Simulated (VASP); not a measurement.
## Adsorption of SiH3Cl on the (1 1 1) face of CuI

Does SiH3Cl stick to the (1 1 1) face of CuI, and does it stay whole? The molecule starts over a bridge site, upright. The start is a cell from a database of measured crystal structures.

Program: VASP 6.6.1. Level of theory: LDA; plane waves and PAW (Cu, I), in the first sound run; inputs show where later runs differ. Results are calculated unless marked as measured.

This is a report of a sequence of runs, with most program output left out.

The database entry behind the starting cell differs from later determinations by our own check (about 0.15 % long (mineral sample)), so it need not match the best structure at ambient conditions.

### 1. Set-up

The cell holds 16 atoms: 8 Cu and 8 I. Cell: a = 8.574 Å, b = 8.574 Å, c = 24.960 Å, α = 90.0°, β = 90.0°, γ = 120.0°. It derives from CuI. the (1 1 1) slab of CuI, cut from the database cell. Vacuum lies along c.

As a file:

```cif
data_structure
_symmetry_space_group_name_H-M 'P 1'
_symmetry_Int_Tables_number 1
_cell_length_a 8.5744
_cell_length_b 8.5744
_cell_length_c 24.9596
_cell_angle_alpha 90.000
_cell_angle_beta 90.000
_cell_angle_gamma 120.000
_cell_volume 1589.18
loop_
_atom_site_label
_atom_site_type_symbol
_atom_site_fract_x
_atom_site_fract_y
_atom_site_fract_z
_atom_site_occupancy
Cu1 Cu 0.50000 0.00000 0.30770 1
Cu2 Cu 0.50000 0.50000 0.30770 1
Cu3 Cu 0.00000 0.00000 0.30770 1
Cu4 Cu 0.00000 0.50000 0.30770 1
Cu5 Cu 0.66667 0.83333 0.44794 1
Cu6 Cu 0.66667 0.33333 0.44794 1
Cu7 Cu 0.16667 0.83333 0.44794 1
Cu8 Cu 0.16667 0.33333 0.44794 1
I9 I 0.16667 0.83333 0.34276 1
I10 I 0.16667 0.33333 0.34276 1
I11 I 0.66667 0.83333 0.34276 1
I12 I 0.66667 0.33333 0.34276 1
I13 I 0.33333 0.66667 0.48300 1
I14 I 0.33333 0.16667 0.48300 1
I15 I 0.83333 0.66667 0.48300 1
I16 I 0.83333 0.16667 0.48300 1
```

### 2. Relaxing the slab

The free atoms relax, while those held by selective dynamics keep their cut positions.

Contents of INCAR:

```
SYSTEM = CuI
PREC = Normal
ENCUT = 300
EDIFF = 1E-05
NELM = 120
ISMEAR = 0
SIGMA = 0.05
LREAL = Auto
ALGO = Fast
GGA = CA
NBANDS = 89
LORBIT = 11
LWAVE = .FALSE.
LCHARG = .FALSE.
NCORE = 4
IBRION = 2
NSW = 40
ISIF = 2
EDIFFG = -0.03
POTIM = 0.4
MAXMIX = 40
IDIPOL = 3
LDIPOL = .TRUE.
DIPOL = 0.5 0.5 0.395
```

Contents of POSCAR:

```
CuI
1.0
    8.5743768287      0.0000000000      0.0000000000
   -4.2871884143      7.4256281552      0.0000000000
    0.0000000000      0.0000000000     24.9595933526
Cu I
8 8
Selective dynamics
Direct
    0.5000000000      0.0000000000      0.3076973200  F F F
    0.5000000000      0.5000000000      0.3076973200  F F F
    0.0000000000      0.0000000000      0.3076973200  F F F
    0.0000000000      0.5000000000      0.3076973200  F F F
    0.6666666700      0.8333333300      0.4479429800  T T T
    0.6666666700      0.3333333300      0.4479429800  T T T
    0.1666666700      0.8333333300      0.4479429800  T T T
    0.1666666700      0.3333333300      0.4479429800  T T T
    0.1666666700      0.8333333300      0.3427587400  F F F
    0.1666666700      0.3333333300      0.3427587400  F F F
    0.6666666700      0.8333333300      0.3427587400  F F F
    0.6666666700      0.3333333300      0.3427587400  F F F
    0.3333333300      0.6666666700      0.4830044000  T T T
    0.3333333300      0.1666666700      0.4830044000  T T T
    0.8333333300      0.6666666700      0.4830044000  T T T
    0.8333333300      0.1666666700      0.4830044000  T T T
```

Contents of KPOINTS:

```
Automatic mesh
0
Gamma
2 2 1
0 0 0
```

The projector-augmented-wave data sets are Cu and I (LDA family, release 64).

Run with:

```sh
$ mpirun -np 4 vasp_std
```

Elapsed: 2.7 min, on 4 MPI ranks of AMD EPYC 7R43, shared host; peak memory 0.68 GiB; 11 min of CPU time.

The gap is read on the k-mesh alone, so it is an upper bound where the band edges lie off the mesh. The run keeps the 6 symmetry operations of its start, so it cannot find a distortion of lower symmetry.

Relaxation path:

```tsv
step	energy less that of the first step (eV)	largest force (eV/Å)
1	0.0000	0.5806
2	-0.0673	0.5317
3	-0.2281	0.3535
4	-0.2976	0.1437
5	-0.3059	0.0634
6	-0.3062	0.0661
7	-0.3051	0.1043
8	-0.3065	0.0739
9	-0.3093	0.0675
10	-0.3147	0.0714
11	-0.3184	0.0561
12	-0.3173	0.0463
13	-0.3183	0.0727
14	-0.3201	0.0387
15	-0.3201	0.0346
16	-0.3209	0.0412
17	-0.3241	0.0282
```

The atoms that moved most (Å):

```tsv
atom	dx	dy	dz	length
I13	0.000	0.000	-0.231	0.231
I14	0.000	0.000	-0.231	0.231
I15	0.000	0.000	-0.231	0.231
I16	0.000	0.000	-0.231	0.231
Cu8	0.000	0.000	0.038	0.038
Cu7	0.000	0.000	0.038	0.038
Cu6	0.000	0.000	0.038	0.038
Cu5	0.000	0.000	0.038	0.038
```

Final coordinates:

```xyz
16
Lattice="8.5744 0.0000 0.0000 -4.2872 7.4256 0.0000 0.0000 0.0000 24.9596" Properties=species:S:1:pos:R:3
Cu    4.2872    0.0000    7.6800
Cu    2.1436    3.7128    7.6800
Cu    0.0000    0.0000    7.6800
Cu   -2.1436    3.7128    7.6800
Cu    2.1436    6.1880   11.2186
Cu    4.2872    2.4752   11.2186
Cu   -2.1436    6.1880   11.2186
Cu    0.0000    2.4752   11.2186
I    -2.1436    6.1880    8.5551
I     0.0000    2.4752    8.5551
I     2.1436    6.1880    8.5551
I     4.2872    2.4752    8.5551
I     0.0000    4.9504   11.8249
I     2.1436    1.2376   11.8249
I     4.2872    4.9504   11.8249
I     6.4308    1.2376   11.8249
```

A gap read on the k-mesh alone can miss the band edges.

Numbers from this step:

| Quantity | Value |
| --- | --- |
| electronic cycles | 147 |
| electrons | 144 |
| free energy (TOTEN) | -51.7245 eV |
| Fermi energy | -1.791 eV |
| metallic | no |
| dipole moment | 0, 0, 0.5360 e·Å |
| gap on the k-mesh | 0.8006 eV |
| least direct gap on the k-mesh | 0.8006 eV |

The run ended after 17 ionic steps, 0.324 eV below its first step, once the forces on the free atoms met EDIFFG = -0.03.

VASP counts the dipole in electrons times Å, so a positive number points the physical dipole along −c.

### 3. Vacuum level and density of states

A static run writes the electrostatic potential without exchange and correlation (LVHAR), which is flat in the vacuum and gives the level to count from. The dipole correction cancels the field that unlike faces would set up across the vacuum.

Contents of INCAR:

```
SYSTEM = CuI
PREC = Normal
ENCUT = 300
EDIFF = 1E-06
NELM = 120
ISMEAR = 0
SIGMA = 0.05
LREAL = Auto
ALGO = Fast
GGA = CA
NBANDS = 109
LORBIT = 11
LWAVE = .FALSE.
LCHARG = .TRUE.
IDIPOL = 3
LDIPOL = .TRUE.
DIPOL = 0.5 0.5 0.393
LVHAR = .TRUE.
LVACPOTAV = .TRUE.
LELF = .TRUE.
NEDOS = 1500
```

Contents of POSCAR:

```
CuI
1.0
    8.5743768287      0.0000000000      0.0000000000
   -4.2871884143      7.4256281552      0.0000000000
    0.0000000000      0.0000000000     24.9595933526
Cu I
8 8
Direct
    0.5000000000      0.0000000000      0.3076973200
    0.5000000000      0.5000000000      0.3076973200
    0.0000000000      0.0000000000      0.3076973200
    0.0000000000      0.5000000000      0.3076973200
    0.6666666700      0.8333333300      0.4494704706
    0.6666666700      0.3333333300      0.4494704706
    0.1666666700      0.8333333300      0.4494704706
    0.1666666700      0.3333333300      0.4494704706
    0.1666666700      0.8333333300      0.3427587400
    0.1666666700      0.3333333300      0.3427587400
    0.6666666700      0.8333333300      0.3427587400
    0.6666666700      0.3333333300      0.3427587400
    0.3333333300      0.6666666700      0.4737604747
    0.3333333300      0.1666666700      0.4737604747
    0.8333333300      0.6666666700      0.4737604747
    0.8333333300      0.1666666700      0.4737604747
```

KPOINTS is that of step 2.

Run with:

```sh
$ mpirun -np 4 vasp_std
```

It took 49 s on 4 MPI ranks; peak memory 0.74 GiB.

Numbers from this step:

```yaml
electronic_cycles: 26
free_energy_toten: -51.7246 eV
fermi_energy: -1.838 eV
dipole_moment: 0, 0, 0.5355 e·Å
vacuum_levels: 3.28, 1.756 eV
ionisation_potentials_of_the_upper_and_lower_face: 5.354, 3.830 eV
electron_affinities_of_the_upper_and_lower_face: 4.554, 3.030 eV
gap_on_the_k_mesh: 0.8005 eV
least_direct_gap_on_the_k_mesh: 0.8005 eV
```

The density of states has structure finer than the step of the table below, so its rows give means over 1 eV, whole bins alone (the curve runs from -12.0 to 8.37 eV). Peaks (eV: height): total -4.1: 107, -2.3: 142, -2.0: 107, -0.9: 66.6; Cu s -5.1: 8.59, 1.4: 4.83, 1.7: 6.00, 3.4: 4.60; Cu d -2.3: 131, -2.0: 96.5, -1.7: 46.7, -1.3: 41.6; I p -5.1: 22.8, -4.6: 13.0, -4.1: 40.0, -0.9: 13.8.

Table of density of states by energy, zero at the valence-band top; means over each step; values in states/eV/cell:

```tsv
energy (eV)	total	Cu s	Cu d	I p
-7	0	0	0	0
-6	2.70	0.326	0.0818	0.947
-5	15.9	1.53	1.25	5.77
-4	19.8	0.153	5.39	7.31
-3	9.97	0.0376	3.54	3.07
-2	56.4	0.266	49.8	1.07
-1	22.3	0.243	14.0	3.67
0	1.06	0	0.551	0.300
1	4.33	0.733	0.225	0.604
2	4.21	0.823	0.107	0.410
3	9.47	1.13	0.378	0.423
4	10.8	0.649	0.323	0.673
5	19.3	0.836	0.418	1.30
6	26.7	0.230	0.637	1.18
7	5.23	0.0498	0.0421	0.282
```

Zero at the Fermi level. Table of planar average of the electrostatic potential by height:

height (Å), planar average of the electrostatic potential (eV) and a bar from the least value:
```
        0        3.6 ###########################
        1        3.6 ###########################
        2        3.6 ###########################
        3        3.6 ###########################
        4        3.6 ###########################
        5        3.6 ###########################
        6        3.4 ###########################
        7        0.3 ######################
        8      -11.7 #
        9       -8.3 #######
       10        3.1 ###########################
       11       -6.5 ##########
       12      -12.6 
       13        3.4 ###########################
       14        5.0 ##############################
       15        5.1 ##############################
       16        5.1 ##############################
       17        5.1 ##############################
       18        5.1 ##############################
       19        5.1 ##############################
       20        5.1 ##############################
       21        5.1 ##############################
       22        4.8 #############################
       23        3.6 ###########################
       24        3.6 ###########################
```

Density of states in the PAW spheres, an atom over height of the layer and energy from the Fermi level.

Values in states/eV, 22 rows by 4 columns, each cell a mean:
```
0.0 0.0 0.0 0.0
0.0 0.0 0.1 0.0
0.0 0.0 0.3 0.1
0.1 0.0 0.9 0.3
0.6 0.5 3.1 0.9
1.2 0.4 3.2 0.4
2.8 0.3 5.9 0.3
9.1 0.1 6.2 0.1
8.1 0.1 0.3 0.0
0.2 0.1 1.3 1.1
0.1 0.0 0.8 0.7
0.0 0.0 1.4 1.3
1.2 2.0 1.1 1.1
0.2 0.4 0.0 0.0
0.5 1.2 0.2 0.2
0.4 1.1 0.5 0.6
0.3 0.7 0.1 0.1
0.1 0.2 0.0 0.0
0.0 0.0 0.0 0.0
0.0 0.0 0.0 0.0
0.0 0.0 0.0 0.0
0.0 0.0 0.0 0.0
```
Columns: height of the layer (Å) from 7.7 to 11.8 (not evenly spaced); rows upwards: energy from the Fermi level (eV) from -7.9 to 0.5.

Force by atom:

```tsv
atom	x (eV/Å)	y (eV/Å)	z (eV/Å)	size
Cu1	0.00	0.00	1.06	1.06
Cu2	0.00	0.00	1.06	1.06
Cu3	0.00	0.00	1.06	1.06
Cu4	0.00	0.00	1.06	1.06
Cu5	0.00	0.00	-0.02	0.02
Cu6	0.00	0.00	-0.02	0.02
Cu7	0.00	0.00	-0.02	0.02
Cu8	0.00	0.00	-0.02	0.02
I9	0.00	0.00	-1.07	1.07
I10	0.00	0.00	-1.07	1.07
I11	0.00	0.00	-1.07	1.07
I12	0.00	0.00	-1.07	1.07
I13	0.00	0.00	0.03	0.03
I14	0.00	0.00	0.03	0.03
I15	0.00	0.00	0.03	0.03
I16	0.00	0.00	0.03	0.03
```

ELF in the ca plane at fractional y = 0.333, with atoms of Cu and I within 0.2 Å of it. It is the smooth field of the valence electrons, not physical close to the nuclei.

Ten even steps from '0' (0.00) to '9' (0.87), each cell a mean:
```
00000000000000001101123332101356787654410000
00000000000000221111111110001367888763210000
00000000000000000011122221001367888754320000
00000000000000000011245665311245666532130000
00000000000000000013579999631122233210010000
00000000000000000025799999952211122100000000
00000000000000002336899789962100021100000000
00000000000000000136898679962100022114000000
00000000000000012135899889962100121110000000
00000000000000000014699999842221222110100000
00000000000000000264567888521122343311100000
00000000000000002211345554201246777644400000
00000000000000002211112211001368888764320000
00000000000000120011112110001368888764320000
00000000000000000011223443101245777642120000
00000000000000000012357887421233454321120000
00000000000000000024689999841122222110000000
00000000000000000125899899952100121100000000
00000000000000002346898679962100022103000000
00000000000000000126899779962100022211000000
00000000000000001125899999952211121100000000
00000000000000000133579999731122222211100000
00000000000000002343566776311245555433200000
```
Columns run along c (16.0 Å, from fractional 0.00 to 0.65 of the cell), rows up along a (8.6 Å). Atoms in or near the plane, at fractional coordinates: Cu at (0.45, 0.67), Cu at (0.45, 0.17), I at (0.34, 0.17), I at (0.34, 0.67).

Electrostatic potential energy in the ca plane at fractional y = 0.333, with atoms of Cu and I within 0.2 Å of it. With pseudopotentials it is smooth inside the atoms' cores, unlike the true potential.

Values in eV, 12 rows by 16 columns, each cell a mean:
```
  2   2   2   0  -1   1   2   1  -3   1   3   3   3   3   3   3
  2   2   2   1  -1   0   2   1  -3   1   3   3   3   3   3   3
  2   2   2   1 -10 -23  -2  -6  -5   2   3   3   3   3   3   3
  2   2   2   0 -35 -52 -12 -34 -28   2   3   3   3   3   3   3
  2   2   2   1 -30 -50  -9 -28 -23   2   3   3   3   3   3   3
  2   2   2   1  -4 -10   0  -2  -2   2   3   3   3   3   3   3
  2   2   2   1  -1   1   2   1  -3   1   3   3   3   3   3   3
  2   2   2   1  -1   0   2   1  -3   1   3   3   3   3   3   3
  2   2   2   1 -10 -23  -2  -6  -5   2   3   3   3   3   3   3
  2   2   2   0 -35 -52 -12 -34 -28   2   3   3   3   3   3   3
  2   2   2   1 -30 -50  -9 -28 -23   2   3   3   3   3   3   3
  2   2   2   1  -5 -11   0  -2  -2   2   3   3   3   3   3   3
```
Columns run along c (16.0 Å, from fractional 0.14 to 0.78 of the cell; values clipped at the 3rd and 97th percentile), rows up along a (8.6 Å). Atoms in or near the plane, at fractional coordinates: Cu at (0.45, 0.67), Cu at (0.45, 0.17), I at (0.34, 0.17), I at (0.34, 0.67).

Valence density in the ca plane at fractional y = 0.333, with atoms of Cu and I within 0.2 Å of it. It is the smooth field of the valence electrons, not physical close to the nuclei.

Values in units of 1e0 e/Å³, 12 rows by 16 columns, each cell a mean:
```
0.0 0.0 0.0 0.0 0.1 0.1 0.0 0.1 0.3 0.1 0.0 0.0 0.0 0.0 0.0 0.0
0.0 0.0 0.0 0.0 0.1 0.1 0.0 0.1 0.3 0.1 0.0 0.0 0.0 0.0 0.0 0.0
0.0 0.0 0.0 0.1 0.4 0.5 0.2 0.4 0.4 0.1 0.0 0.0 0.0 0.0 0.0 0.0
0.0 0.0 0.0 0.1 0.5 0.2 0.4 5.3 3.9 0.1 0.0 0.0 0.0 0.0 0.0 0.0
0.0 0.0 0.0 0.1 0.5 0.4 0.4 3.5 2.5 0.1 0.0 0.0 0.0 0.0 0.0 0.0
0.0 0.0 0.0 0.0 0.3 0.4 0.1 0.2 0.2 0.1 0.0 0.0 0.0 0.0 0.0 0.0
0.0 0.0 0.0 0.0 0.1 0.1 0.0 0.1 0.3 0.1 0.0 0.0 0.0 0.0 0.0 0.0
0.0 0.0 0.0 0.0 0.1 0.1 0.0 0.1 0.3 0.1 0.0 0.0 0.0 0.0 0.0 0.0
0.0 0.0 0.0 0.1 0.4 0.5 0.2 0.4 0.4 0.1 0.0 0.0 0.0 0.0 0.0 0.0
0.0 0.0 0.0 0.1 0.5 0.2 0.4 5.3 3.9 0.1 0.0 0.0 0.0 0.0 0.0 0.0
0.0 0.0 0.0 0.1 0.5 0.4 0.4 3.4 2.5 0.1 0.0 0.0 0.0 0.0 0.0 0.0
0.0 0.0 0.0 0.0 0.3 0.4 0.1 0.2 0.2 0.1 0.0 0.0 0.0 0.0 0.0 0.0
```
Columns run along c (16.0 Å, from fractional 0.14 to 0.78 of the cell), rows up along a (8.6 Å). Atoms in or near the plane, at fractional coordinates: Cu at (0.45, 0.67), Cu at (0.45, 0.17), I at (0.34, 0.17), I at (0.34, 0.67).

The map of layer states is cut here 0.5 eV above the Fermi level, so it leaves out the states above that.

The vacuum level lies 5.35 eV above the highest filled level at the upper face; the two faces differ by 1.52 eV, the step that the slab's dipole of 0.535 e·Å makes.

VASP counts the dipole in electrons times Å, so a positive number points the physical dipole along −c.

The program found no field-free point at its default tolerance, but its printed level agrees with the flat part of the planar average.

### 4. The free molecule

This step: LDA; plane waves and PAW (Si, Cl, H) (VASP 6.6.1).

System of this step: SiH3Cl. The cell holds 5 atoms: 1 Si, 1 Cl and 3 H. Cell: a = 14.000 Å, b = 14.500 Å, c = 15.000 Å, α = 90.0°, β = 90.0°, γ = 90.0°. Vacuum lies along a, b and c.

The adsorption energy needs the molecule on its own, relaxed in a large box with the same cutoff and functional.

Contents of INCAR:

```
SYSTEM = SiH3Cl
PREC = Normal
ENCUT = 300
EDIFF = 1E-05
NELM = 120
ISMEAR = 0
SIGMA = 0.01
LREAL = Auto
ALGO = Fast
GGA = CA
NBANDS = 13
LORBIT = 11
LWAVE = .FALSE.
LCHARG = .FALSE.
NCORE = 4
IBRION = 2
NSW = 40
ISIF = 2
EDIFFG = -0.03
POTIM = 0.4
MAXMIX = 40
ISYM = 0
```

Contents of POSCAR:

```
SiH3Cl
1.0
   14.0000000000      0.0000000000      0.0000000000
    0.0000000000     14.5000000000      0.0000000000
    0.0000000000      0.0000000000     15.0000000000
Si Cl H
1 1 3
Direct
    0.5129110900      0.5122781600      0.5534533400
    0.5129110900      0.5122781600      0.4138666600
    0.5387404000      0.4199708800      0.5861333400
    0.4172051300      0.5368347000      0.5861333400
    0.5827948700      0.5800291200      0.5861333400
```

Contents of KPOINTS:

```
Automatic mesh
0
Gamma
1 1 1
0 0 0
```

The projector-augmented-wave data sets are Si, Cl and H (LDA family, release 64).

Run with:

```sh
$ mpirun -np 4 vasp_gam
```

Run time: 11 s. Hardware: 4 MPI ranks; peak memory 0.73 GiB.

The steps of the relaxation:

```tsv
step	energy less that of the first step (eV)	largest force (eV/Å)
1	0.0000	0.8850
2	-0.0244	0.6376
3	-0.0282	0.2082
4	-0.0317	0.1606
5	-0.0370	0.0240
```

The atoms that moved most (Å):

```tsv
atom	dx	dy	dz	length
Cl2	0.000	0.001	0.046	0.046
H3	0.007	-0.026	-0.015	0.031
H4	-0.026	0.007	-0.015	0.031
H5	0.019	0.019	-0.015	0.031
```

The relaxed structure:

```xyz
5
Lattice="14.0000 0.0000 0.0000 0.0000 14.5000 0.0000 0.0000 0.0000 15.0000" Properties=species:S:1:pos:R:3
Si    7.1808    7.4279    8.2997
Cl    7.1810    7.4288    6.2538
H     7.5493    6.0631    8.7774
H     5.8146    7.7908    8.7774
H     8.1782    8.4295    8.7774
```

Numbers from this step:

| Property | Result |
| --- | --- |
| electronic cycles | 54 |
| electrons | 14 |
| free energy (TOTEN) | -19.46 eV |
| gap between the highest filled and lowest empty level | 6.356 eV |

The run ended after 5 ionic steps, 0.037 eV below its first step, once the forces on the free atoms met EDIFFG = -0.03.

Energy at zero smearing: -19.45585 eV.

(Continued in part 2 of 3.)

[Lines on the potential files, build, host, timing and source positions are cut from VASP's logs without a mark.]

[Logs are printed without paths, hosts, clocks, repeated set-up lines and the standing remarks that a program may print on its own settings, such as how far it seeks lower states.]

[Hosts, paths, dates, database ids (printed as entryN), source tags and the programs' standing remarks are cut or masked in the printed files.]

[Runs that stopped without an error message from VASP are left out.]

[In band tables of VASP the shares of atoms and orbitals are scaled to a sum of 1 inside the atoms' spheres.]
